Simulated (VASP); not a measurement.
ErO2, 6 atoms in the cell. The structure is monoclinic, space group P2_1/m (No. 11). The conventional cell has a = 4.157 Å, b = 3.608 Å, c = 6.106 Å, α = 90.00°, β = 107.33°, γ = 90.00°. Er (site symmetry m) has 7 O at 2.22 to 2.42 Å as nearest neighbours. O (site symmetry m) is surrounded by 4 Er at 2.22 to 2.26 Å. Around O (site symmetry m) lie 3 Er at 2.29 to 2.42 Å and 2 O at 2.32 Å. The cell comes from a database or a generator and needn't be the stable form of this composition.

```yaml
Program: VASP 6.6.1
Task: single point
Functional: PBEsol
Potentials_or_basis: VASP PAW PBE potentials, release 64 (Er_3, O), 4f in core
Cutoff: 600 eV
k_mesh: 7 × 7 × 5
Occupations: gaussian, width 0.02 eV
Spin: collinear spin, ferromagnetic start
Starting_moments: "[3.0, 3.0, 0.0, 0.0, 0.0, 0.0] μB"
Further_INCAR_settings: ALGO = Fast; EDIFF = 1e-06
```

Potentials or basis: VASP PAW PBE potentials, release 64 (Er_3, O), 4f in core.

Launch:

```console
$ cat potpaw_PBE.64/Er_3/POTCAR potpaw_PBE.64/O/POTCAR > POTCAR
$ mpirun -np 1 vasp_std > vasp.out
```

Hardware: 1 thread of Intel(R) Xeon(R) Platinum 8259CL CPU @ 2.50GHz (Skylake/Cascade Lake), on a shared host.

Estimate the wall time of this run.

It took 13 min on 1 thread of Intel(R) Xeon(R) Platinum 8259CL CPU @ 2.50GHz (Skylake/Cascade Lake), with other jobs on the host, peak memory 0.48 GiB. Counts: scf iterations 19, k points 72.
